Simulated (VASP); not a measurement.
# ScBC (P6_3/mmc) in VASP: further runs

Runs on ScBC. Level: r2SCAN. Tasks: single point.

Everything below comes from runs of VASP 6.6.1. Logs are shortened: lines on timing, memory, paths and dates and some standing lists are left out, and cuts for length are marked.

### 1 The cell of the first run

The structure is hexagonal, space group P6_3/mmc (No. 194). The conventional cell has a = 2.805 Å, b = 2.805 Å, c = 6.878 Å, α = 90.00°, β = 90.00°, γ = 120.00°. Sc (site symmetry -3m) has 6 B at 2.36 Å and 6 C at 2.36 Å and 6 Sc at 2.80 Å within 3.1 Å. B (site symmetry -6m2) has 3 C at 1.62 Å within 2.2 Å. Within 2.2 Å of C (site symmetry -6m2) lie 3 B at 1.62 Å.

### 2 Single point, r2SCAN

File POSCAR:

```
ScBC
1.0
    2.8049857577      0.0000000028      0.0000000000
   -1.4024928813      2.4291889221      0.0000000000
    0.0000000000      0.0000000000      6.8778161929
Sc B C
2 2 2
Direct
    0.0000000000      0.0000000000      0.0000000000
    0.0000000000      0.0000000000      0.5000000000
    0.6666666667      0.3333333333      0.2500000000
    0.3333333333      0.6666666667      0.7500000000
    0.6666666667      0.3333333333      0.7500000000
    0.3333333333      0.6666666667      0.2500000000
```

File INCAR.step1:

```
SYSTEM = ScBC
PREC = Accurate
ENCUT = 520
ISMEAR = -1
SIGMA = 0.15
LREAL = .False.
LASPH = .True.
NELM = 60
NBANDS = 27
GGA = PE
ALGO = Normal
EDIFF = 1E-4
LWAVE = .True.
LCHARG = .False.
```

File INCAR.step2:

```
SYSTEM = ScBC
PREC = Accurate
ENCUT = 520
EDIFF = 1E-7
ISMEAR = -1
SIGMA = 0.15
LREAL = .False.
LASPH = .True.
NELM = 60
ALGO = Normal
ISIF = 2
LWAVE = .False.
LCHARG = .True.
METAGGA = R2SCAN
LMIXTAU = .True.
LELF = .True.
LVHAR = .True.
NBANDS = 27
ISTART = 1
```

File KPOINTS:

```
regular mesh
0
Gamma
  9 9 3
  0 0 0
```

Potentials or basis: VASP PAW PBE potentials, release 64 (Sc_sv, B, C).

The run is started by

```console
$ cat potpaw_PBE.64/Sc_sv/POTCAR potpaw_PBE.64/B/POTCAR potpaw_PBE.64/C/POTCAR > POTCAR
$ cp INCAR.step1 INCAR
$ mpirun -np 1 vasp_std > vasp.out
$ cp INCAR.step2 INCAR
$ mpirun -np 1 vasp_std > vasp.out
```

OUTCAR:

```text
SYSTEM = ScBC
   PREC = Accurate
   ENCUT = 520
   EDIFF = 1E-7
   ISMEAR = -1
   LREAL = .False.
   LASPH = .True.
   NELM = 60
   ISIF = 2
   METAGGA = R2SCAN
   ISTART = 1

 ion  position               nearest neighbor table
   1  0.000  0.000  0.000-   3 2.36   4 2.36   5 2.36   6 2.36   3 2.36   5 2.36   4 2.36   6 2.36
                             3 2.36   5 2.36   4 2.36   6 2.36
   2  0.000  0.000  0.500-   3 2.36   4 2.36   5 2.36   6 2.36   3 2.36   5 2.36   4 2.36   6 2.36
                             3 2.36   5 2.36   4 2.36   6 2.36
   3  0.667  0.333  0.250-   6 1.62   6 1.62   6 1.62   1 2.36   2 2.36   1 2.36   2 2.36   1 2.36
                             2 2.36
   4  0.333  0.667  0.750-   5 1.62   5 1.62   5 1.62   1 2.36   2 2.36   2 2.36   1 2.36   2 2.36
                             1 2.36
   5  0.667  0.333  0.750-   4 1.62   4 1.62   4 1.62   1 2.36   2 2.36   1 2.36   2 2.36   1 2.36
                             2 2.36
   6  0.333  0.667  0.250-   3 1.62   3 1.62   3 1.62   1 2.36   2 2.36   2 2.36   1 2.36   2 2.36
                             1 2.36

  LATTYP: Found a hexagonal cell.
 ALAT       =     2.8049857577
 C/A-ratio  =     2.4519968324

  Lattice vectors:

 A1 = (   2.8049857577,   0.0000000028,   0.0000000000)
 A2 = (  -1.4024928813,   2.4291889221,   0.0000000000)
 A3 = (   0.0000000000,   0.0000000000,   6.8778161929)

Analysis of symmetry for initial positions (statically):
=====================================================================
 Subroutine PRICEL returns:
 Original cell was already a primitive cell.

 Routine SETGRP: Setting up the symmetry group for a
 hexagonal supercell.

 Subroutine GETGRP returns: Found 24 space group operations
 (whereof 12 operations were pure point group operations)
 out of a pool of 24 trial point group operations.

The static configuration has the point symmetry D_3d.
 The point group associated with its full space group is D_6h.

Analysis of symmetry for dynamics (positions and initial velocities):
=====================================================================
 Subroutine PRICEL returns:
 Original cell was already a primitive cell.

 Routine SETGRP: Setting up the symmetry group for a
 hexagonal supercell.

 Subroutine GETGRP returns: Found 24 space group operations
 (whereof 12 operations were pure point group operations)
 out of a pool of 24 trial point group operations.

The dynamic configuration has the point symmetry D_3d.
[... 108 lines left out ...]
   LREAL  =      F    real-space projection
   EDIFFG = 0.1E-05   stopping-criterion for IOM
   NSW    =      0    number of steps for IOM
   IBRION =     -1    ionic relax: 0-MD 1-quasi-New 2-CG
   NFREE  =      0    steps in history (QN), initial steepest desc. (CG)
   ISIF   =      2    stress and relaxation
   ISYM   =      2    0-nonsym 1-usesym 2-fastsym
   POTIM  = 0.5000    time-step for ionic-motion
   TEBEG  =    0.0;   TEEND  =   0.0 temperature during run
   PSTRESS=    0.0 pullay stress
   NELECT =      36.0000    total number of electrons
   NUPDOWN=      -1.0000    fix difference up-down
   EMIN   =  10.00;   EMAX   =-10.00  energy-range for DOS
   EFERMI =   0.00;   METHOD = LEGACY
   ISMEAR =    -1;   SIGMA  =   0.15  broadening in eV -4-tet -1-fermi 0-gaus
   EFERMI_NEDOS =   21; number of points for ismear=-14 and -15
   IALGO  =     38    algorithm
   IMIX   =      4    mixing-type and parameters
     AMIX     =   0.40;   BMIX     =  1.00
     AMIX_MAG =   1.60;   BMIX_MAG =  1.00
  volume/ion in A,a.u.               =       7.81        52.71
  Fermi-wavevector in a.u.,A,eV,Ry     =   1.499322  2.833307 30.585428  2.247966
  Thomas-Fermi vector in A             =   2.610967
   LORBIT       =      0    0 simple, 1 ext, 2 COOP (PROOUT), +10 PAW based schemes
   METAGGA = R2SCAN    functional components
   LHFCALC =     F    Hartree Fock is set to
   AEXX    =    0.0000 exact exchange contribution
   IVDW    =     0    specifies the selected vdW correction
   LEPSILON=     F    determine dielectric tensor
   LRPA    =     F    only Hartree local field effects (RPA)
 non-spin polarized calculation
  energy-cutoff  :      520.00
  volume of cell :       46.86
 maximum number of plane-waves:      1281
 NGX is ok and might be reduce to    24
   NGX = 11   NGY = 11   NGZ = 25

 number of electron      36.0000003 magnetization

 Free energy of the ion-electron system (eV)
  ---------------------------------------------------
  ext. energy  EPLUGINS =         0.00000000
  ---------------------------------------------------
  free energy    TOTEN  =       -60.40903375 eV

  energy without entropy =      -60.35591477  energy(sigma->0) =      -60.38247426

 E-fermi :  10.3006     XC(G=0): -14.1696

 val. band max:       10.0318400353   @ k =   0.1111   0.1111   0.3333
 cond. band min:      10.3277565789   @ k =   0.1111  -0.0000   0.3333
 fundamental gap:      0.2959165436
 Fermi energy:        10.3005927865

 k-point     1 :       0.0000    0.0000    0.0000
  band No.  band energies     occupation
      1     -40.7869      2.00000
      2     -40.7644      2.00000
      3     -19.2798      2.00000
      4     -18.7997      2.00000
      5     -17.8231      2.00000
      6     -17.8231      2.00000
[... 709 lines left out ...]
     26      16.9389      0.00000
     27      18.0418      0.00000

------------------------ aborting loop because EDIFF is reached ----------------------------------------

  FORCE on cell =-STRESS in cart. coord.  units (eV):
  Direction    XX          YY          ZZ          XY          YZ          ZX
  --------------------------------------------------------------------------------------
  -------------------------------------------------------------------------------------
  Total       12.2775964     12.2775964     12.5247306     -0.0000000      0.0000000      0.0000000
  in kB      419.7410243    419.7410243    428.1899379     -0.0000000      0.0000000      0.0000000
  external PRESSURE =     422.5573289 kB  Pullay stress =       0.0000000 kB

 VOLUME and BASIS-vectors are now :
 -----------------------------------------------------------------------------
  energy-cutoff  :      520.00
  volume of cell :       46.86
      direct lattice vectors                 reciprocal lattice vectors
     2.804985758  0.000000003  0.000000000     0.356508049  0.205830018  0.000000000
    -1.402492881  2.429188922  0.000000000    -0.000000000  0.411660036  0.000000000
     0.000000000  0.000000000  6.877816193     0.000000000  0.000000000  0.145394988

 POSITION                                       TOTAL-FORCE (eV/Angst)
 -----------------------------------------------------------------------------------
      0.00000      0.00000      0.00000         0.000000      0.000000     -0.000000
      0.00000      0.00000      3.43891         0.000000      0.000000     -0.000000
      1.40249      0.80973      1.71945        -0.000000     -0.000000     -0.000000
     -0.00000      1.61946      5.15836         0.000000      0.000000     -0.000000
      1.40249      0.80973      5.15836        -0.000000      0.000000      0.000000
     -0.00000      1.61946      1.71945         0.000000      0.000000      0.000000
 -----------------------------------------------------------------------------------
    total drift:                               -0.000000      0.000000      0.000000

  FREE ENERGIE OF THE ION-ELECTRON SYSTEM (eV)
  ---------------------------------------------------
  free  energy   TOTEN  =       -60.4090337499 eV

  energy  without entropy=      -60.3559147664  energy(sigma->0) =      -60.38247426
```

OSZICAR.step1:

```text
N       E                     dE             d eps       ncg     rms          rms(c)
DAV:   1     0.398367160725E+03    0.39837E+03   -0.16223E+04  1312   0.149E+03
DAV:   2    -0.145269915520E+02   -0.41289E+03   -0.40297E+03  1368   0.509E+02
DAV:   3    -0.515181132275E+02   -0.36991E+02   -0.35800E+02  2093   0.147E+02
DAV:   4    -0.528987312188E+02   -0.13806E+01   -0.13632E+01  2184   0.268E+01
DAV:   5    -0.529178382267E+02   -0.19107E-01   -0.19069E-01  2136   0.327E+00    0.249E+01
DAV:   6    -0.472091274132E+02    0.57087E+01   -0.18967E+01  2104   0.396E+01    0.108E+01
DAV:   7    -0.471789486753E+02    0.30179E-01   -0.14632E+00  2069   0.762E+00    0.561E+00
DAV:   8    -0.471613832782E+02    0.17565E-01   -0.28913E-01  2255   0.461E+00    0.783E-01
DAV:   9    -0.471452923652E+02    0.16091E-01   -0.48485E-02  2264   0.191E+00    0.231E-01
DAV:  10    -0.471444434333E+02    0.84893E-03   -0.93438E-03  2013   0.507E-01    0.892E-02
DAV:  11    -0.471443694633E+02    0.73970E-04   -0.40570E-04  1576   0.185E-01
   1 F= -.47144369E+02 E0= -.47115868E+02  d E =-.570034E-01
```

Run time: 5.2 min. Hardware: 1 thread of Oxide Virtual Turin-like, shared host; peak memory 0.16 GiB.

Results:

```
Free energy            : -60.4090 eV
Pressure               : 42.3 GPa
Band gap on the k mesh : zero (bands 18 and 19 overlap by 1.28 eV)
```

Stress tensor (GPa, compression positive):
```
41.97  0.00  0.00
 0.00 41.97  0.00
 0.00  0.00 42.82
```

Levels at points of the mesh, in eV from the Fermi level:
| k point | band 15 | band 16 | band 17 | band 18 | band 19 | band 20 | band 21 | band 22 |
| --- | --- | --- | --- | --- | --- | --- | --- | --- |
| (0.00, 0.00, 0.00) | -3.52 | -3.52 | -2.52 | 0.80 | 1.19 | 1.19 | 1.66 | 1.66 |

Caveat: the cell stands under pressure; the PAW data sets were made with another functional, which shifts forces and pressure a little.

### 3 Single point, r2SCAN

This run uses another cell than the first one, of 8.03 Å³/atom.

Changes to POSCAR since step 2:

```diff
@@ -2,5 +2,5 @@
 1.0
-    2.8049857577      0.0000000028      0.0000000000
-   -1.4024928813      2.4291889221      0.0000000000
-    0.0000000000      0.0000000000      6.8778161929
+    2.8273183221      0.0000000028      0.0000000000
+   -1.4136591635      2.4485294901      0.0000000000
+    0.0000000000      0.0000000000      6.9607618395
 Sc B C
```

File INCAR.step1:

```
PREC = Accurate
ENCUT = 520
ISMEAR = -1
SIGMA = 0.15
LREAL = False
LASPH = True
NELM = 60
NBANDS = 27
GGA = PE
ALGO = Normal
EDIFF = 1E-4
LWAVE = True
LCHARG = False
```

File INCAR.step2:

```
PREC = Accurate
ENCUT = 520
EDIFF = 1E-6
ISMEAR = -1
SIGMA = 0.15
LREAL = False
LASPH = True
NELM = 60
ALGO = Normal
ISIF = 2
LWAVE = False
LCHARG = False
METAGGA = R2SCAN
LMIXTAU = True
NBANDS = 27
ISTART = 1
```

File KPOINTS:

```
regular mesh
0
Gamma
  9 9 3
```

Potentials or basis: VASP PAW PBE potentials, release 64 (Sc_sv, B, C).

The run is started by

```console
$ cat potpaw_PBE.64/Sc_sv/POTCAR potpaw_PBE.64/B/POTCAR potpaw_PBE.64/C/POTCAR > POTCAR
$ cp INCAR.step1 INCAR
$ mpirun -np 1 vasp_std > vasp.out
$ cp INCAR.step2 INCAR
$ mpirun -np 1 vasp_std > vasp.out
```

It took 4.5 min on 1 thread of Oxide Virtual Turin-like, shared host; peak memory 0.16 GiB.

The run converged. Its results:

```yaml
Free_energy: -60.7174 eV
Pressure: 32.1 GPa
Band_gap_on_the_k_mesh: zero (bands 18 and 19 overlap by 1.22 eV)
```

Stress tensor (GPa, compression positive):
```
31.80  0.00  0.00
 0.00 31.80  0.00
 0.00  0.00 32.57
```

Levels at points of the mesh, in eV from the Fermi level:
| k point | band 15 | band 16 | band 17 | band 18 | band 19 | band 20 | band 21 | band 22 |
| --- | --- | --- | --- | --- | --- | --- | --- | --- |
| (0.00, 0.00, 0.00) | -3.47 | -3.47 | -2.50 | 0.74 | 1.23 | 1.23 | 1.65 | 1.65 |

Caveat: the cell stands under pressure; the PAW data sets were made with another functional, which shifts forces and pressure a little.

(Part 1 of 2 ends here.)

The gap in the log of VASP goes by the Fermi energy; the results here count the filled bands.